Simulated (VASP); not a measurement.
# Native point defects of InSe, part 4 of 12

Aim: formation energies of the vacancies and antisites of InSe, in the two limits of its composition. The start is a cell from a database of measured crystal structures.

VASP 6.6.1, plane waves and PAW; the level of theory is named at each step.

So far. Step 2 (The host at zero pressure): The run ended after 12 ionic steps, 1.932 eV below its first step, once forces and stress met EDIFFG = -0.02.

The database entry behind the starting cell differs from later determinations by our own check (c about 1.7 % long), so it need not match the best structure at ambient conditions.

### Step 4. The perfect supercell

Level of this step: PBEsol; plane waves and PAW (In, Se) (VASP).

System of this step: InSe. Symmetry: P6_3/mmc, No. 194, hexagonal system. The conventional cell has a = 4.029 Å, b = 4.029 Å, c = 17.014 Å, α = 90.00°, β = 90.00°, γ = 120.00°. Nearest to In lie 3 Se at 2.66 Å and 1 In at 2.77 Å. Nearest to Se lie 3 In at 2.66 Å. Farther neighbours and most contacts between anions are not listed.

The same cell, mesh and cutoff without the defect give the energy to subtract and, in a gapped host, the band edges to count from, so that most errors cancel.

INCAR

```
SYSTEM = InSe
PREC = Normal
ENCUT = 300
EDIFF = 1E-05
NELM = 120
ISMEAR = 0
SIGMA = 0.05
LREAL = Auto
ALGO = Fast
GGA = PS
LORBIT = 11
LWAVE = .FALSE.
LCHARG = .FALSE.
NCORE = 8
```

POSCAR

```
InSe
1.0
    8.0572075968      0.0000000000      0.0000000000
   -4.0286037984      6.9777464624      0.0000000000
    0.0000000000      0.0000000000     17.0140360012
In Se
16 16
Direct
    0.3333333334      0.1666666667      0.8314070554
    0.3333333334      0.6666666666      0.8314070554
    0.8333333334      0.1666666667      0.8314070554
    0.8333333334      0.6666666666      0.8314070554
    0.1666666666      0.3333333334      0.3314070554
    0.1666666667      0.8333333334      0.3314070554
    0.6666666667      0.3333333334      0.3314070554
    0.6666666667      0.8333333334      0.3314070554
    0.3333333334      0.1666666667      0.6685929446
    0.3333333334      0.6666666666      0.6685929446
    0.8333333334      0.1666666667      0.6685929446
    0.8333333334      0.6666666666      0.6685929446
    0.1666666666      0.3333333334      0.1685929446
    0.1666666667      0.8333333334      0.1685929446
    0.6666666667      0.3333333334      0.1685929446
    0.6666666667      0.8333333334      0.1685929446
    0.3333333334      0.1666666667      0.4070062334
    0.3333333334      0.6666666666      0.4070062334
    0.8333333334      0.1666666667      0.4070062334
    0.8333333334      0.6666666666      0.4070062334
    0.1666666666      0.3333333334      0.9070062334
    0.1666666667      0.8333333334      0.9070062334
    0.6666666667      0.3333333334      0.9070062334
    0.6666666667      0.8333333334      0.9070062334
    0.3333333334      0.1666666667      0.0929937666
    0.3333333334      0.6666666666      0.0929937666
    0.8333333334      0.1666666667      0.0929937666
    0.8333333334      0.6666666666      0.0929937666
    0.1666666666      0.3333333334      0.5929937666
    0.1666666667      0.8333333334      0.5929937666
    0.6666666667      0.3333333334      0.5929937666
    0.6666666667      0.8333333334      0.5929937666
```

KPOINTS

```
Automatic mesh
0
Gamma
2 2 1
0 0 0
```

Potentials, in the order of the species: In and Se (PBE family, release 64).

The run is started by

```
mpirun -np 8 vasp_std
```

The log of the run:

```text
[banner, memory and clock lines left out]
running    8 mpi-ranks, on    1 nodes
 distrk:  each k-point on    8 cores,    1 groups
 distr:  one band on    8 cores,    1 groups

 POSCAR found type information on POSCAR InSe
 POSCAR found :  2 types and      32 ions
 [... a notice as in an earlier step ...]

 [... a notice as in an earlier step ...]

 LDA part: xc-table for (Slater+PW92), standard interpolation
 POSCAR, INCAR and KPOINTS ok, starting setup
 FFT: planning ... GRIDC
 FFT: planning ... GRID_SOFT
 FFT: planning ... GRID
 WAVECAR not read
 entering main loop
       N       E                     dE             d eps       ncg     rms          rms(c)
DAV:   1     0.602410170322E+03    0.60241E+03   -0.37675E+04   356   0.830E+02
DAV:   2    -0.537971169896E+02   -0.65621E+03   -0.62930E+03   423   0.168E+02
DAV:   3    -0.125922111475E+03   -0.72125E+02   -0.71331E+02   432   0.607E+01
DAV:   4    -0.127718297751E+03   -0.17962E+01   -0.17737E+01   408   0.104E+01
DAV:   5    -0.127785167839E+03   -0.66870E-01   -0.66627E-01   432   0.174E+00    0.187E+01
RMM:   6    -0.124257833999E+03    0.35273E+01   -0.58537E+00   357   0.406E+00    0.110E+01
RMM:   7    -0.123951475925E+03    0.30636E+00   -0.69736E+00   372   0.403E+00    0.269E+00
RMM:   8    -0.123743797740E+03    0.20768E+00   -0.20675E+00   363   0.271E+00    0.931E-01
RMM:   9    -0.123693120360E+03    0.50677E-01   -0.18433E-01   389   0.111E+00    0.501E-01
RMM:  10    -0.123695772907E+03   -0.26525E-02   -0.23886E-02   428   0.316E-01    0.263E-01
RMM:  11    -0.123696205357E+03   -0.43245E-03   -0.10405E-02   407   0.200E-01    0.120E-01
RMM:  12    -0.123695961427E+03    0.24393E-03   -0.11650E-03   426   0.848E-02    0.903E-02
RMM:  13    -0.123695714307E+03    0.24712E-03   -0.84173E-04   411   0.567E-02    0.839E-02
RMM:  14    -0.123695768623E+03   -0.54316E-04   -0.83868E-04   437   0.463E-02    0.266E-02
RMM:  15    -0.123695767233E+03    0.13901E-05   -0.10180E-04   392   0.201E-02    0.289E-02
RMM:  16    -0.123695788166E+03   -0.20934E-04   -0.44660E-05   328   0.109E-02    0.390E-02
RMM:  17    -0.123695745513E+03    0.42653E-04   -0.73315E-05   358   0.135E-02    0.166E-02
RMM:  18    -0.123695741427E+03    0.40858E-05   -0.54062E-05   352   0.106E-02
   1 F= -.12369574E+03 E0= -.12369574E+03  d E =-.408746E-08
```

The job ended after 13 s (8 MPI ranks of AMD EPYC 7R43, shared host; peak memory 0.83 GiB).

From OUTCAR (step 4):

```text
  LATTYP: Found a hexagonal cell.
 ALAT       =     8.0572075968
 C/A-ratio  =     2.1116541676

 Found      2 irreducible k-points:

   k-points           NKPTS =      2   k-points in BZ     NKDIM =      2   number of bands    NBANDS=     89

   dimension x,y,z NGX =    36 NGY =   36 NGZ =   72
   dimension x,y,z NGXF=    72 NGYF=   72 NGZF=  144

   ENCUT  =  300.0 eV  22.05 Ry    4.70 a.u.  11.38 11.38 24.03*2*pi/ulx,y,z

   NELECT =     144.0000    total number of electrons

 E-fermi :   2.8175

 k-point     1 :       0.0000    0.0000    0.0000
  band No.  band energies     occupation
    ...
     68       1.4863      2.00000
     69       1.4863      2.00000
     70       1.5655      2.00000
     71       1.5655      2.00000
     72       2.6235      2.00000
     73       3.0115      0.00000
     74       3.8221      0.00000
     75       3.8221      0.00000
     76       3.8221      0.00000
     77       3.8427      0.00000
    ...

 k-point     2 :       0.5000    0.0000    0.0000
  band No.  band energies     occupation
    ...
     68       1.4870      2.00000
     69       1.6724      2.00000
     70       1.6724      2.00000
     71       2.0306      2.00000
     72       2.0306      2.00000
     73       4.5304      0.00000
     74       4.5304      0.00000
     75       4.5514      0.00000
     76       4.5514      0.00000
     77       4.6425      0.00000
    ...

  Total        1.1075808      1.1075808      0.3609778      0.0000000     -0.0000000      0.0000000
  in kB        1.8551495      1.8551495      0.6046221      0.0000000     -0.0000000      0.0000000
  external PRESSURE =       1.4383070 kB  Pullay stress =       0.0000000 kB

  energy-cutoff  :      300.00
  volume of cell :      956.55
      direct lattice vectors                 reciprocal lattice vectors
     8.057207597  0.000000000  0.000000000     0.124112478  0.071656373  0.000000000
    -4.028603798  6.977746462  0.000000000     0.000000000  0.143312745  0.000000000
     0.000000000  0.000000000 17.014036001     0.000000000  0.000000000  0.058775002

 POSITION                                       TOTAL-FORCE (eV/Angst)
 -----------------------------------------------------------------------------------
      2.01430      1.16296     14.14559         0.000000      0.000000      0.005281
      0.00000      4.65183     14.14559        -0.000000      0.000000      0.005281
      6.04291      1.16296     14.14559        -0.000000      0.000000      0.005281
      4.02860      4.65183     14.14559        -0.000000     -0.000000      0.005281
     -0.00000      2.32592      5.63857        -0.000000      0.000000      0.005281
     -2.01430      5.81479      5.63857         0.000000     -0.000000      0.005281
      4.02860      2.32592      5.63857        -0.000000      0.000000      0.005281
      2.01430      5.81479      5.63857         0.000000     -0.000000      0.005281
      2.01430      1.16296     11.37546        -0.000000     -0.000000     -0.005281
      0.00000      4.65183     11.37546        -0.000000      0.000000     -0.005281
      6.04291      1.16296     11.37546        -0.000000     -0.000000     -0.005281
      4.02860      4.65183     11.37546        -0.000000     -0.000000     -0.005281
     -0.00000      2.32592      2.86845        -0.000000     -0.000000     -0.005281
     -2.01430      5.81479      2.86845        -0.000000     -0.000000     -0.005281
      4.02860      2.32592      2.86845        -0.000000      0.000000     -0.005281
      2.01430      5.81479      2.86845        -0.000000      0.000000     -0.005281
      2.01430      1.16296      6.92482         0.000000      0.000000      0.002579
      0.00000      4.65183      6.92482         0.000000     -0.000000      0.002579
      6.04291      1.16296      6.92482         0.000000      0.000000      0.002579
      4.02860      4.65183      6.92482         0.000000      0.000000      0.002579
     -0.00000      2.32592     15.43184         0.000000     -0.000000      0.002579
     -2.01430      5.81479     15.43184         0.000000     -0.000000      0.002579
      4.02860      2.32592     15.43184         0.000000      0.000000      0.002579
      2.01430      5.81479     15.43184         0.000000      0.000000      0.002579
      2.01430      1.16296      1.58220         0.000000     -0.000000     -0.002579
      0.00000      4.65183      1.58220        -0.000000      0.000000     -0.002579
      6.04291      1.16296      1.58220        -0.000000     -0.000000     -0.002579
      4.02860      4.65183      1.58220        -0.000000      0.000000     -0.002579
     -0.00000      2.32592     10.08922        -0.000000     -0.000000     -0.002579
     -2.01430      5.81479     10.08922         0.000000      0.000000     -0.002579
      4.02860      2.32592     10.08922        -0.000000     -0.000000     -0.002579
      2.01430      5.81479     10.08922        -0.000000     -0.000000     -0.002579
 -----------------------------------------------------------------------------------
    total drift:                               -0.000000      0.000000      0.000000

  FREE ENERGIE OF THE ION-ELECTRON SYSTEM (eV)
  ---------------------------------------------------
  free  energy   TOTEN  =      -123.6957414274 eV

  energy  without entropy=     -123.6957414233  energy(sigma->0) =     -123.69574143

 total charge
# of ion       s       p       d       tot
------------------------------------------
    1        1.211   1.283   0.180   2.673
    2        1.211   1.283   0.180   2.673
    3        1.211   1.283   0.180   2.673
    4        1.211   1.283   0.180   2.673
    5        1.211   1.283   0.180   2.673
    6        1.211   1.283   0.180   2.673
    7        1.211   1.283   0.180   2.673
    8        1.211   1.283   0.180   2.673
    9        1.211   1.283   0.180   2.673
   10        1.211   1.283   0.180   2.673
   11        1.211   1.283   0.180   2.673
   12        1.211   1.283   0.180   2.673
   13        1.211   1.283   0.180   2.673
   14        1.211   1.283   0.180   2.673
   15        1.211   1.283   0.180   2.673
   16        1.211   1.283   0.180   2.673
   17        1.474   2.326   0.019   3.819
   18        1.474   2.326   0.019   3.819
   19        1.474   2.326   0.019   3.819
   20        1.474   2.326   0.019   3.819
   21        1.474   2.326   0.019   3.819
   22        1.474   2.326   0.019   3.819
   23        1.474   2.326   0.019   3.819
   24        1.474   2.326   0.019   3.819
   25        1.474   2.326   0.019   3.819
   26        1.474   2.326   0.019   3.819
   27        1.474   2.326   0.019   3.819
   28        1.474   2.326   0.019   3.819
   29        1.474   2.326   0.019   3.819
   30        1.474   2.326   0.019   3.819
   31        1.474   2.326   0.019   3.819
   32        1.474   2.326   0.019   3.819
--------------------------------------------------
tot         42.954  57.735   3.179 103.867

[... 2 parts as in an earlier step ...]

[... 3 further parts left out ...]
```

Numbers from this step:

* electronic cycles: 18
* electrons: 144
* free energy (TOTEN): -123.6957 eV
* Fermi energy: 2.817 eV
* gap on the k-mesh: 0.3880 eV

No direct gap is given, since this cell folds other wave vectors onto the zone centre.

The perfect cell has a gap of 0.39 eV on this mesh, with its valence-band top at 2.623 eV, and charged states follow.

### Step 5. Reference In

This step: PBEsol; plane waves and PAW (In) (VASP 6.6.1).

System of this step: In. It takes space group I4/mmm (No. 139, tetragonal). The conventional cell has a = 3.246 Å, b = 3.246 Å, c = 4.939 Å, α = 90.00°, β = 90.00°, γ = 90.00°. Nearest to In lie 12 In at 3.25 to 3.37 Å.

The reference for In is its crystal, relaxed at the cutoff of the large cell.

INCAR

```
SYSTEM = In
PREC = Normal
ENCUT = 300
EDIFF = 1E-05
NELM = 120
ISMEAR = 1
SIGMA = 0.1
LREAL = Auto
ALGO = Fast
GGA = PS
NBANDS = 7
LORBIT = 11
LWAVE = .FALSE.
LCHARG = .FALSE.
KPAR = 8
IBRION = 2
NSW = 25
ISIF = 3
EDIFFG = -0.02
POTIM = 0.4
```

POSCAR

```
In
1.0
   -1.6228100628      1.6228100628      2.4694200000
    1.6228100628     -1.6228100628      2.4694200000
    1.6228100628      1.6228100628     -2.4694200000
In
1
Direct
    0.0000000000      0.0000000000      0.0000000000
```

KPOINTS

```
Automatic mesh
0
Gamma
11 11 11
0 0 0
```

PAW data sets: In (PBE family, release 64).

The run is started by

```
mpirun -np 8 vasp_std
```

The log of the run:

```text
[banner, memory and clock lines left out]
running    8 mpi-ranks, on    1 nodes
 distrk:  each k-point on    1 cores,    8 groups
 distr:  one band on    1 cores,    1 groups

 POSCAR found type information on POSCAR In
 POSCAR found :  1 types and       1 ions
 [... a notice as in an earlier step ...]

|                                                                             |
|               ----> ADVICE to this user running VASP <----                  |
|                                                                             |
|     You have a (more or less) 'small supercell' and for smaller cells       |
|     it is recommended to use the reciprocal-space projection scheme!        |
|     The real-space optimization is not efficient for small cells and it     |
|     is also less accurate ...                                               |
|     Therefore, set LREAL=.FALSE. in the INCAR file.                         |
|                                                                             |

 [... a notice as in an earlier step ...]

 LDA part: xc-table for (Slater+PW92), standard interpolation
 POSCAR, INCAR and KPOINTS ok, starting setup
 FFT: planning ... GRIDC
 FFT: planning ... GRID_SOFT
 FFT: planning ... GRID
 WAVECAR not read
 entering main loop
       N       E                     dE             d eps       ncg     rms          rms(c)
DAV:   1    -0.142128064504E+01   -0.14213E+01   -0.60446E+02  1848   0.155E+02
DAV:   2    -0.299023401461E+01   -0.15690E+01   -0.14961E+01  2324   0.177E+01
DAV:   3    -0.300044565329E+01   -0.10212E-01   -0.10210E-01  2226   0.153E+00
DAV:   4    -0.300045449044E+01   -0.88371E-05   -0.88370E-05  2744   0.497E-02
DAV:   5    -0.300045449301E+01   -0.25741E-08   -0.28106E-08  2233   0.578E-04    0.251E+00
RMM:   6    -0.298198090075E+01    0.18474E-01   -0.16624E-03  1764   0.173E-01    0.144E+00
RMM:   7    -0.296931476267E+01    0.12666E-01   -0.68286E-03  1846   0.344E-01    0.182E-01
RMM:   8    -0.296942330643E+01   -0.10854E-03   -0.31263E-04  1764   0.879E-02    0.615E-02
RMM:   9    -0.296941454730E+01    0.87591E-05   -0.60444E-05  1741   0.371E-02
   1 F= -.29694145E+01 E0= -.29694625E+01  d E =-.296941E+01
 curvature:   0.00 expect dE= 0.000E+00 dE for cont linesearch  0.000E+00
 trial: gam= 0.00000 g(F)=  0.454E-65 g(S)=  0.716E-03 ort = 0.000E+00 (trialstep = 0.100E+01)
 search vector abs. value=  0.716E-03
 bond charge predicted
       N       E                     dE             d eps       ncg     rms          rms(c)
DAV:   1    -0.297000734736E+01   -0.58404E-03   -0.46597E-03  2548   0.221E-01    0.656E-02
RMM:   2    -0.296995259551E+01    0.54752E-04   -0.45905E-05  1685   0.408E-02    0.366E-02
RMM:   3    -0.296991911649E+01    0.33479E-04   -0.33218E-05  1760   0.251E-02    0.974E-03
RMM:   4    -0.296991941571E+01   -0.29922E-06   -0.25922E-06   972   0.915E-03
   2 F= -.29699194E+01 E0= -.29699351E+01  d E =-.504868E-03
[...]
3 F= -.29699818E+01 E0= -.29699711E+01  d E =-.567235E-03
[...]
4 F= -.29699858E+01 E0= -.29699671E+01  d E =-.571248E-03
[...]
5 F= -.29703110E+01 E0= -.29702349E+01  d E =-.325182E-03
[...]
6 F= -.29712276E+01 E0= -.29711622E+01  d E =-.124180E-02
[...]
7 F= -.29713083E+01 E0= -.29712095E+01  d E =-.132249E-02
 curvature:  -1.97 expect dE=-0.145E-03 dE for cont linesearch -0.431E-06
 trial: gam= 0.10974 g(F)=  0.733E-65 g(S)=  0.737E-04 ort =-0.798E-05 (trialstep = 0.211E+01)
 search vector abs. value=  0.755E-04
 bond charge predicted
       N       E                     dE             d eps       ncg     rms          rms(c)
DAV:   1    -0.297139684126E+01   -0.87451E-04   -0.21066E-03  2415   0.144E-01    0.525E-02
RMM:   2    -0.297136258307E+01    0.34258E-04   -0.15989E-05  1404   0.241E-02    0.286E-02
RMM:   3    -0.297134048130E+01    0.22102E-04   -0.18242E-05  1619   0.182E-02    0.726E-03
RMM:   4    -0.297134104311E+01   -0.56181E-06   -0.16480E-06   909   0.720E-03
   8 F= -.29713410E+01 E0= -.29712363E+01  d E =-.327567E-04
 trial-energy change:   -0.000033  1 .order   -0.000040   -0.000154    0.000075
 step:   1.4221(harm=  1.4221)  dis= 0.00000  next Energy=    -2.971360 (dE=-0.518E-04)
 reached required accuracy - stopping structural energy minimisation
```

It took 5.2 s on 8 MPI ranks; peak memory 0.68 GiB.

Parts of OUTCAR (step 5):

```text
   k-points           NKPTS =    126   k-points in BZ     NKDIM =    126   number of bands    NBANDS=      7

   ENCUT  =  300.0 eV  22.05 Ry    4.70 a.u.   4.76  4.76  4.76*2*pi/ulx,y,z

   NELECT =       3.0000    total number of electrons

 E-fermi :   4.9664

 k-point     1 :       0.0000    0.0000    0.0000
  band No.  band energies     occupation
      1      -4.7011      2.00000
      2      15.6533      0.00000
      3      15.6533      0.00000
      4      15.7626      0.00000
      5      16.5429      0.00000
      6      17.8721      0.00000
    ...

  Total       -0.0139991     -0.0139991     -0.0064688      0.0000000     -0.0000000      0.0000000
  in kB       -0.8696107     -0.8696107     -0.4018374      0.0000000     -0.0000000      0.0000000
  external PRESSURE =      -0.7136863 kB  Pullay stress =       0.0000000 kB

 POSITION                                       TOTAL-FORCE (eV/Angst)
 -----------------------------------------------------------------------------------
     -1.63482      1.63482      2.41263         0.000000     -0.000000      0.000000
 -----------------------------------------------------------------------------------
    total drift:                                0.000000      0.000000     -0.000000

  FREE ENERGIE OF THE ION-ELECTRON SYSTEM (eV)
  ---------------------------------------------------
  free  energy   TOTEN  =        -2.9713410431 eV

  energy  without entropy=       -2.9710267775  energy(sigma->0) =       -2.97123629

[... 1 part as in an earlier step ...]

[... 15 further parts left out ...]
```

CONTCAR:

```
In
   1.00000000000000
    -1.6348150827932986    1.6348150827932986    2.4126251560132674
     1.6348150827932986   -1.6348150827932986    2.4126251560132674
     1.6348150827932986    1.6348150827932986   -2.4126251560132674
  In
     1
Direct
     1.0000000000000000    0.0000000000000000    0.0000000000000000
```

This run has no spin polarisation. Its electron count is odd, so without a moment it is a metal by construction. The k-mesh is coarse for a metal. The run keeps the 16 symmetry operations of its start, so it cannot find a distortion of lower symmetry.

Step by step:

```tsv
step	energy less that of the first step (eV)	largest force (eV/Å)	pressure (GPa)	volume (Å³)
1	0.0000	0.0000	-0.43	26.01
2	-0.0005	0.0000	-0.06	25.80
3	-0.0006	0.0000	0.08	25.71
4	-0.0006	0.0000	0.11	25.68
5	-0.0009	0.0000	0.11	25.67
6	-0.0018	0.0000	0.14	25.65
7	-0.0019	0.0000	0.16	25.64
8	-0.0019	0.0000	-0.07	25.79
```

```tsv
conventional cell, symmetrised	before	after	change
a (Å)	3.246	3.270	+0.7 %
b (Å)	3.246	3.270	+0.7 %
c (Å)	4.939	4.825	-2.3 %
volume (Å³/atom)	26.01	25.79	-0.8 %
```

The relaxed structure:

```
In
1.0
    -1.63482    1.63482    2.41263
     1.63482   -1.63482    2.41263
     1.63482    1.63482   -2.41263
In
1
Direct
  0.00000 0.00000 0.00000
```

Numbers from this step:

```
electronic cycles                               : 30
electrons                                       : 3
free energy (TOTEN)                             : -2.971 eV
energy at zero smearing                         : -2.971 eV
Fermi energy                                    : 4.966 eV
labelled metallic, from the levels on this mesh : yes
```

The run ended after 8 ionic steps, 0.002 eV below its first step, once forces and stress met EDIFFG = -0.02.

Energy at zero smearing: -2.97124 eV.

[end of part 4 of 12]

[Lines on the potential files, build, host, timing and source positions are cut from VASP's logs without a mark.]

[Logs are printed without paths, hosts, clocks, repeated set-up lines and the standing remarks that a program may print on its own settings, such as how far it seeks lower states.]

[Hosts, paths, dates, database ids (printed as entryN), source tags and the programs' standing remarks are cut or masked in the printed files.]

[In band tables of VASP the shares of atoms and orbitals are scaled to a sum of 1 inside the atoms' spheres.]

[Runs that stopped without an error message from VASP are left out.]
